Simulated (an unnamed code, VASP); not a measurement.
**Cross-check of AlN between VASP and the unnamed code**

Aim: how closely do two programs agree when they are given the same cell, functional and k mesh? The cell is taken from a series of runs on this material, whose earlier steps may have relaxed, scaled, displaced or heated it; both programs get it as it stands.

Method: plane waves, with VASP 6.6.1 beside it; LDA, in the unnamed code.

## 1. Starting point

It takes space group P6_3mc (No. 186, hexagonal). The conventional cell has a = 3.089 Å, b = 3.089 Å, c = 4.943 Å, α = 90.00°, β = 90.00°, γ = 120.00°. Nearest to N lie 4 Al at 1.88 to 1.89 Å. Nearest to Al lie 4 N at 1.88 to 1.89 Å. Farther neighbours and most contacts between anions are not listed.

As a file:

```cif
data_structure
_symmetry_space_group_name_H-M 'P6_3mc'
_symmetry_Int_Tables_number 186
_cell_length_a 3.0886
_cell_length_b 3.0886
_cell_length_c 4.9432
_cell_angle_alpha 90.000
_cell_angle_beta 90.000
_cell_angle_gamma 120.000
_cell_volume 40.84
loop_
_atom_site_label
_atom_site_type_symbol
_atom_site_symmetry_multiplicity
_atom_site_Wyckoff_symbol
_atom_site_fract_x
_atom_site_fract_y
_atom_site_fract_z
_atom_site_occupancy
N1 N 2 b 0.33333 0.66667 0.38117 1
Al1 Al 2 b 0.33333 0.66667 0.99883 1
```

## 2. VASP: zone-centre phonons, LDA

Second derivatives magnify differences that forces hide, and they need a tight electronic threshold.

Lines of VASP's logs that name or quote its potential files are left out.

Input file INCAR:

```
SYSTEM = AlN
PREC = Accurate
ENCUT = 600
EDIFF = 1E-08
NELM = 120
ISMEAR = -1
SIGMA = 0.03
LREAL = .FALSE.
ALGO = Normal
GGA = CA
NELECT = 15.983665
NBANDS = 13
LORBIT = 11
LWAVE = .FALSE.
LCHARG = .FALSE.
ISIF = 2
IBRION = 8
LASPH = .TRUE.
GGA_COMPAT = .FALSE.
KPAR = 2
```

Input file POSCAR:

```
AlN
1.0
    3.0886224684      0.0000000000      0.0000000000
   -1.5443112342      2.6748255203      0.0000000000
    0.0000000000      0.0000000000      4.9431753055
N Al
2 2
Direct
    0.3333333333      0.6666666667      0.3811708927
    0.6666666667      0.3333333333      0.8811708927
    0.3333333333      0.6666666667      0.9988291073
    0.6666666667      0.3333333333      0.4988291073
```

Input file KPOINTS:

```
Automatic mesh
0
Gamma
26 26 15
0 0 0
```

Potentials, in the order of the species: N and Al (LDA family, release 64).

Run with:

```console
$ mpirun -np 2 vasp_std
```

Numbers of over 12 decimals in the logs are rounded to 6 here.

The log of the run:

```text
[banner, memory and clock lines left out]
running    2 mpi-ranks, on    1 nodes
 distrk:  each k-point on    1 cores,    2 groups
 distr:  one band on    1 cores,    1 groups

 POSCAR found type information on POSCAR N Al
 POSCAR found :  2 types and       4 ions
 LDA part: xc-table for (Slater(with rela. corr.)+CA(PZ))
 , standard interpolation
 POSCAR, INCAR and KPOINTS ok, starting setup
 FFT: planning ... GRIDC
 FFT: planning ... GRID_SOFT
 FFT: planning ... GRID
 WAVECAR not read
 entering main loop
       N       E                     dE             d eps       ncg     rms          rms(c)
DAV:   1     0.510819161793E+02    0.51082E+02   -0.76777E+03 14568   0.115E+03
DAV:   2    -0.340658844730E+02   -0.85148E+02   -0.78011E+02 20689   0.214E+02
DAV:   3    -0.380106682326E+02   -0.39448E+01   -0.39201E+01 19280   0.485E+01
DAV:   4    -0.380370293098E+02   -0.26361E-01   -0.26357E-01 16265   0.481E+00
DAV:   5    -0.380373217774E+02   -0.29247E-03   -0.29242E-03 19630   0.498E-01BRMIX: very serious problems
 the old and the new charge density differ
 old charge density:    16.00000 new   15.98366
BRMIX: very serious problems
 the old and the new charge density differ
 old charge density:    16.00000 new   15.98366
    0.123E+01
DAV:   6    -0.330509138388E+02    0.49864E+01   -0.16249E+01 17970   0.295E+01    0.441E+00
DAV:   7    -0.329996621432E+02    0.51252E-01   -0.67570E-01 17560   0.560E+00    0.278E+00
DAV:   8    -0.329461738386E+02    0.53488E-01   -0.87610E-02 18020   0.277E+00    0.390E-01
DAV:   9    -0.329412498044E+02    0.49240E-02   -0.14168E-02 19165   0.845E-01    0.210E-01
DAV:  10    -0.329414055938E+02   -0.15579E-03   -0.72031E-04 16835   0.208E-01    0.106E-01
DAV:  11    -0.329413627573E+02    0.42836E-04   -0.82476E-05 19095   0.784E-02    0.204E-02
DAV:  12    -0.329413623289E+02    0.42845E-06   -0.15397E-06 18155   0.999E-03    0.539E-03
DAV:  13    -0.329413621471E+02    0.18177E-06   -0.99459E-07 19040   0.768E-03    0.812E-04
DAV:  14    -0.329413621494E+02   -0.22372E-08   -0.15571E-08 15447   0.112E-03
   1 F= -.32941362E+02 E0= -.32941003E+02  d E =-.719224E-03
 Linear response reoptimize wavefunctions to high precision
DAV:   1    -0.329413621468E+02    0.25843E-08   -0.77753E-09 19080   0.707E-04
DAV:   2    -0.329413621468E+02   -0.14666E-10   -0.10226E-10 11055   0.970E-05
 Linear response DOF=           4
 Linear response progress:
  Degree of freedom:   1/  4
       N       E                     dE             d eps       ncg     rms          rms(c)
RMM:   1    -0.234176465554E+00   -0.23418E+00    0.19708E-01260268   0.354E+00
RMM:   2    -0.233440720681E+00    0.73574E-03   -0.44647E-03210561   0.480E-01    0.185E-01
RMM:   3    -0.234203673333E+00   -0.76295E-03   -0.10428E-03197026   0.222E-01    0.915E-02
RMM:   4    -0.236010111769E+00   -0.18064E-02   -0.10381E-03208447   0.204E-01    0.211E-02
RMM:   5    -0.235957794104E+00    0.52318E-04   -0.30373E-05239245   0.385E-02    0.248E-03
RMM:   6    -0.235999372427E+00   -0.41578E-04   -0.66160E-07244349   0.520E-03    0.989E-04
RMM:   7    -0.236000639324E+00   -0.12669E-05    0.61915E-09247544   0.987E-04    0.989E-05
RMM:   8    -0.236000487547E+00    0.15178E-06    0.77137E-08251984   0.149E-04    0.374E-05
RMM:   9    -0.236000420493E+00    0.67054E-07    0.95560E-08253439   0.711E-05    0.505E-06
RMM:  10    -0.236000509033E+00   -0.88539E-07    0.43080E-08253785   0.501E-05    0.155E-06
RMM:  11    -0.236000483947E+00    0.25085E-07    0.38375E-08239696   0.436E-05    0.366E-07
RMM:  12    -0.236000487442E+00   -0.34952E-08    0.15051E-08201130   0.414E-05    0.137E-07
 first order change of Fermi-energy  -0.29411E-05
 force on displaced ion       1 direction 1 : -16.608   0.000  -0.000
 Linear response progress:
  Degree of freedom:   2/  4
       N       E                     dE             d eps       ncg     rms          rms(c)
RMM:   1    -0.251008520225E+00   -0.25101E+00    0.20641E-01 48250   0.353E+00
RMM:   2    -0.248935028540E+00    0.20735E-02   -0.42920E-03 40677   0.487E-01    0.189E-01
RMM:   3    -0.249069967056E+00   -0.13494E-03   -0.23922E-03 40975   0.275E-01    0.854E-02
RMM:   4    -0.250297581406E+00   -0.12276E-02   -0.10399E-03 43248   0.175E-01    0.223E-02
RMM:   5    -0.250453510516E+00   -0.15593E-03   -0.25527E-05 43804   0.323E-02    0.678E-03
RMM:   6    -0.250529414991E+00   -0.75904E-04   -0.11328E-06 46487   0.697E-03    0.211E-03
RMM:   7    -0.250522257617E+00    0.71574E-05   -0.22431E-07 45941   0.241E-03    0.388E-04
RMM:   8    -0.250523132986E+00   -0.87537E-06   -0.37704E-07 46937   0.270E-04    0.221E-04
RMM:   9    -0.250523157142E+00   -0.24156E-07    0.75164E-09 46906   0.155E-04    0.156E-05
RMM:  10    -0.250523214426E+00   -0.57284E-07   -0.12677E-11 47702   0.557E-05    0.958E-06
RMM:  11    -0.250523220436E+00   -0.60107E-08    0.84580E-09 47528   0.446E-05    0.213E-06
 first order change of Fermi-energy   0.13505E+01
 force on displaced ion       1 direction 3 :  -0.000  -0.000 -20.311
 Linear response progress:
  Degree of freedom:   3/  4
       N       E                     dE             d eps       ncg     rms          rms(c)
RMM:   1    -0.652551260792E-02   -0.65255E-02    0.22987E-03311308   0.844E-01
RMM:   2    -0.592129908443E-02    0.60421E-03   -0.35787E-04217759   0.151E-01    0.937E-02
RMM:   3    -0.580343553355E-02    0.11786E-03   -0.94224E-05229092   0.659E-02    0.503E-02
RMM:   4    -0.581807155977E-02   -0.14636E-04   -0.81410E-05220952   0.620E-02    0.798E-03
RMM:   5    -0.581438004663E-02    0.36915E-05   -0.18928E-06236818   0.975E-03    0.961E-04
RMM:   6    -0.581423707931E-02    0.14297E-06    0.43408E-09243289   0.110E-03    0.409E-04
RMM:   7    -0.581300509329E-02    0.12320E-05    0.87466E-08245036   0.562E-04    0.318E-05
RMM:   8    -0.581308548790E-02   -0.80395E-07    0.61565E-09251295   0.807E-05    0.186E-05
RMM:   9    -0.581306586938E-02    0.19619E-07    0.19159E-08252008   0.262E-05    0.176E-06
RMM:  10    -0.581306413425E-02    0.17351E-08    0.51622E-10245626   0.107E-05    0.725E-07
 first order change of Fermi-energy  -0.14069E-05
 force on displaced ion       3 direction 1 : -16.563   0.000  -0.000
 Linear response progress:
  Degree of freedom:   4/  4
       N       E                     dE             d eps       ncg     rms          rms(c)
RMM:   1    -0.223556385846E-01   -0.22356E-01   -0.23123E-02 71622   0.142E+00
RMM:   2    -0.118840874014E-01    0.10472E-01   -0.35240E-03 40265   0.417E-01    0.119E-01
RMM:   3    -0.114110064045E-01    0.47308E-03   -0.75442E-04 42595   0.166E-01    0.523E-02
RMM:   4    -0.113120268338E-01    0.98980E-04   -0.67361E-05 44812   0.458E-02    0.266E-02
RMM:   5    -0.112826424978E-01    0.29384E-04   -0.29075E-05 45558   0.363E-02    0.573E-03
RMM:   6    -0.112781577033E-01    0.44848E-05    0.77028E-07 45359   0.106E-02    0.168E-03
RMM:   7    -0.112776550250E-01    0.50268E-06    0.25368E-06 45652   0.332E-03    0.832E-04
RMM:   8    -0.112784093361E-01   -0.75431E-06   -0.11655E-07 45760   0.168E-03    0.160E-04
RMM:   9    -0.112785155540E-01   -0.10622E-06   -0.58168E-07 46866   0.293E-04    0.264E-05
RMM:  10    -0.112785391589E-01   -0.23605E-07    0.53347E-10 47420   0.483E-05    0.124E-05
RMM:  11    -0.112785433394E-01   -0.41805E-08    0.10461E-08 47255   0.241E-05    0.116E-06
 first order change of Fermi-energy  -0.13506E+01
 force on displaced ion       3 direction 3 :  -0.000   0.000 -21.724
 Linear response finished
```

Parts of OUTCAR (step 2):

```text
NELECT = 15.983665

 ion  position               nearest neighbor table
   1  0.333  0.667  0.381-   4 1.88   4 1.88   4 1.88   3 1.89
   2  0.667  0.333  0.881-   3 1.88   3 1.88   3 1.88   4 1.89
   3  0.333  0.667  0.999-   2 1.88   2 1.88   2 1.88   1 1.89   4 3.05   4 3.05   4 3.05   4 3.05
                             4 3.05   4 3.05
   4  0.667  0.333  0.499-   1 1.88   1 1.88   1 1.88   2 1.89   3 3.05   3 3.05   3 3.05   3 3.05
                             3 3.05   3 3.05

  LATTYP: Found a hexagonal cell.
 ALAT       =     3.0886224684
 C/A-ratio  =     1.6004465926

 Subroutine GETGRP returns: Found 12 space group operations
 (whereof  6 operations were pure point group operations)

The static configuration has the point symmetry C_3v.
 The point group associated with its full space group is C_6v.

 Found    560 irreducible k-points:

   k-points           NKPTS =    560   k-points in BZ     NKDIM =    560   number of bands    NBANDS=     13

   dimension x,y,z NGX =    28 NGY =   28 NGZ =   40
   dimension x,y,z NGXF=    56 NGYF=   56 NGZF=   80

   ENCUT  =  600.0 eV  44.10 Ry    6.64 a.u.   6.17  6.17  9.87*2*pi/ulx,y,z

 k-points in reciprocal lattice and weights: Automatic mesh
   0.00000000  0.00000000  0.00000000       0.000
   0.03846154  0.00000000  0.00000000       0.001
   0.07692308  0.00000000  0.00000000       0.001
   0.11538462 -0.00000000  0.00000000       0.001
   0.15384615  0.00000000  0.00000000       0.001
   0.19230769  0.00000000  0.00000000       0.001
   0.23076923  0.00000000  0.00000000       0.001
   0.26923077  0.00000000  0.00000000       0.001
   0.30769231  0.00000000  0.00000000       0.001
[...]
1 -59.6771       2 -59.6771       3 -69.6423       4 -69.6423

  Total        0.0349764      0.0349764     -0.1155619      0.0000000     -0.0000000      0.0000000
  in kB        1.3722049      1.3722049     -4.5337649      0.0000000     -0.0000000      0.0000000
  external PRESSURE =      -0.5964517 kB  Pullay stress =       0.0000000 kB

  energy-cutoff  :      600.00
  volume of cell :       40.84
      direct lattice vectors                 reciprocal lattice vectors
     3.088622468  0.000000000  0.000000000     0.323768933  0.186928080  0.000000000
    -1.544311234  2.674825520  0.000000000     0.000000000  0.373856161  0.000000000
     0.000000000  0.000000000  4.943175305     0.000000000  0.000000000  0.202299117

 POSITION                                       TOTAL-FORCE (eV/Angst)
 -----------------------------------------------------------------------------------
     -0.00000      1.78322      1.88419         0.000000     -0.000000      0.000212
      1.54431      0.89161      4.35578         0.000000      0.000000      0.000212
     -0.00000      1.78322      4.93739        -0.000000      0.000000     -0.000212
      1.54431      0.89161      2.46580         0.000000     -0.000000     -0.000212
 -----------------------------------------------------------------------------------
    total drift:                                0.000000     -0.000000     -0.000725

 Eigenvectors and eigenvalues of the dynamical matrix
 ----------------------------------------------------

   1 f  =   21.928055 THz   137.778034 2PiTHz  731.441191 cm-1    90.687109 meV
             X         Y         Z           dx          dy          dz
     -0.000000  1.783217  1.884195    -0.000000    0.000000    0.707044
      1.544311  0.891609  4.355782    -0.000000   -0.000000   -0.707044
     -0.000000  1.783217  4.937387     0.000000    0.000000   -0.009386
      1.544311  0.891609  2.465800     0.000000   -0.000000    0.009386

   2 f  =   20.483969 THz   128.704571 2PiTHz  683.271650 cm-1    84.714850 meV
             X         Y         Z           dx          dy          dz
     -0.000000  1.783217  1.884195    -0.573757   -0.000003    0.000000
      1.544311  0.891609  4.355782    -0.573757   -0.000003    0.000000
     -0.000000  1.783217  4.937387     0.413284    0.000002    0.000000
      1.544311  0.891609  2.465800     0.413284    0.000002    0.000000

   3 f  =   20.483969 THz   128.704571 2PiTHz  683.271650 cm-1    84.714850 meV
             X         Y         Z           dx          dy          dz
     -0.000000  1.783217  1.884195     0.000003   -0.573757    0.000000
      1.544311  0.891609  4.355782     0.000003   -0.573757   -0.000000
     -0.000000  1.783217  4.937387    -0.000002    0.413284   -0.000000
      1.544311  0.891609  2.465800    -0.000002    0.413284   -0.000000

   4 f  =   20.234925 THz   127.139784 2PiTHz  674.964447 cm-1    83.684888 meV
             X         Y         Z           dx          dy          dz
     -0.000000  1.783217  1.884195     0.593590   -0.000003    0.000000
      1.544311  0.891609  4.355782    -0.593590    0.000003    0.000000
     -0.000000  1.783217  4.937387     0.384254   -0.000002    0.000000
      1.544311  0.891609  2.465800    -0.384254    0.000002    0.000000

   5 f  =   20.234925 THz   127.139784 2PiTHz  674.964447 cm-1    83.684888 meV
             X         Y         Z           dx          dy          dz
     -0.000000  1.783217  1.884195     0.000003    0.593590   -0.000000
      1.544311  0.891609  4.355782    -0.000003   -0.593590    0.000000
     -0.000000  1.783217  4.937387     0.000002    0.384254    0.000000
      1.544311  0.891609  2.465800    -0.000002   -0.384254    0.000000

   6 f  =   18.623396 THz   117.014247 2PiTHz  621.209616 cm-1    77.020142 meV
             X         Y         Z           dx          dy          dz
     -0.000000  1.783217  1.884195     0.000000   -0.000000   -0.573699
      1.544311  0.891609  4.355782     0.000000   -0.000000   -0.573699
     -0.000000  1.783217  4.937387    -0.000000    0.000000    0.413363
      1.544311  0.891609  2.465800    -0.000000    0.000000    0.413363

   7 f  =   16.583090 THz   104.194626 2PiTHz  553.152334 cm-1    68.582118 meV
             X         Y         Z           dx          dy          dz
     -0.000000  1.783217  1.884195     0.000000   -0.000000    0.009386
      1.544311  0.891609  4.355782     0.000000    0.000000   -0.009386
     -0.000000  1.783217  4.937387    -0.000000    0.000000    0.707044
      1.544311  0.891609  2.465800    -0.000000   -0.000000   -0.707044

   8 f  =    7.128715 THz    44.791039 2PiTHz  237.788346 cm-1    29.481984 meV
             X         Y         Z           dx          dy          dz
     -0.000000  1.783217  1.884195    -0.384254    0.000008   -0.000000
      1.544311  0.891609  4.355782     0.384254   -0.000008    0.000000
     -0.000000  1.783217  4.937387     0.593590   -0.000013   -0.000000
      1.544311  0.891609  2.465800    -0.593590    0.000013    0.000000

   9 f  =    7.128715 THz    44.791039 2PiTHz  237.788346 cm-1    29.481984 meV
             X         Y         Z           dx          dy          dz
     -0.000000  1.783217  1.884195    -0.000008   -0.384254    0.000000
      1.544311  0.891609  4.355782     0.000008    0.384254    0.000000
     -0.000000  1.783217  4.937387     0.000013    0.593590    0.000000
      1.544311  0.891609  2.465800    -0.000013   -0.593590    0.000000

  10 f/i=    0.000667 THz     0.004191 2PiTHz    0.022247 cm-1     0.002758 meV
             X         Y         Z           dx          dy          dz
     -0.000000  1.783217  1.884195    -0.407751    0.067396   -0.000000
      1.544311  0.891609  4.355782    -0.407751    0.067396   -0.000000
     -0.000000  1.783217  4.937387    -0.566076    0.093566   -0.000000
      1.544311  0.891609  2.465800    -0.566076    0.093566   -0.000000

  11 f/i=    0.000667 THz     0.004191 2PiTHz    0.022247 cm-1     0.002758 meV
             X         Y         Z           dx          dy          dz
     -0.000000  1.783217  1.884195     0.067396    0.407751   -0.000000
      1.544311  0.891609  4.355782     0.067396    0.407751   -0.000000
     -0.000000  1.783217  4.937387     0.093566    0.566076   -0.000000
      1.544311  0.891609  2.465800     0.093566    0.566076   -0.000000

  12 f/i=    0.001969 THz     0.012369 2PiTHz    0.065665 cm-1     0.008141 meV
             X         Y         Z           dx          dy          dz
     -0.000000  1.783217  1.884195     0.000000    0.000000    0.413363
      1.544311  0.891609  4.355782     0.000000    0.000000    0.413363
     -0.000000  1.783217  4.937387     0.000000    0.000000    0.573699
      1.544311  0.891609  2.465800     0.000000    0.000000    0.573699

 ELASTIC MODULI CONTR FROM IONIC RELAXATION (kBar)
 Direction    XX          YY          ZZ          XY          YZ          ZX
 --------------------------------------------------------------------------------
 XX        -803.5192    365.5575    478.7385     -0.0000      0.0000     -0.0000
 YY         365.5575   -803.5192    478.7385      0.0000     -0.0000      0.0000
 ZZ         478.7385    478.7385  -1046.6236      0.0000     -0.0000     -0.0000
 XY          -0.0000      0.0000      0.0000   -584.5383     -0.0000     -0.0000
 YZ           0.0000     -0.0000     -0.0000     -0.0000   -166.3091     -0.0000
 ZX          -0.0000      0.0000     -0.0000     -0.0000     -0.0000   -175.5452
 --------------------------------------------------------------------------------
```

The cell is charged against a uniform background.

(Part 1 of 2 ends here.)

[Lines on the potential files, build, host, timing and source positions are cut from VASP's logs without a mark.]

[Logs are printed without paths, hosts, clocks, repeated set-up lines and the standing remarks that a program may print on its own settings, such as how far it seeks lower states.]

[Hosts, paths, dates, database ids (printed as entryN), source tags and the programs' standing remarks are cut or masked in the printed files.]

[VASP runs that did not converge can be left out without a line of their own.]
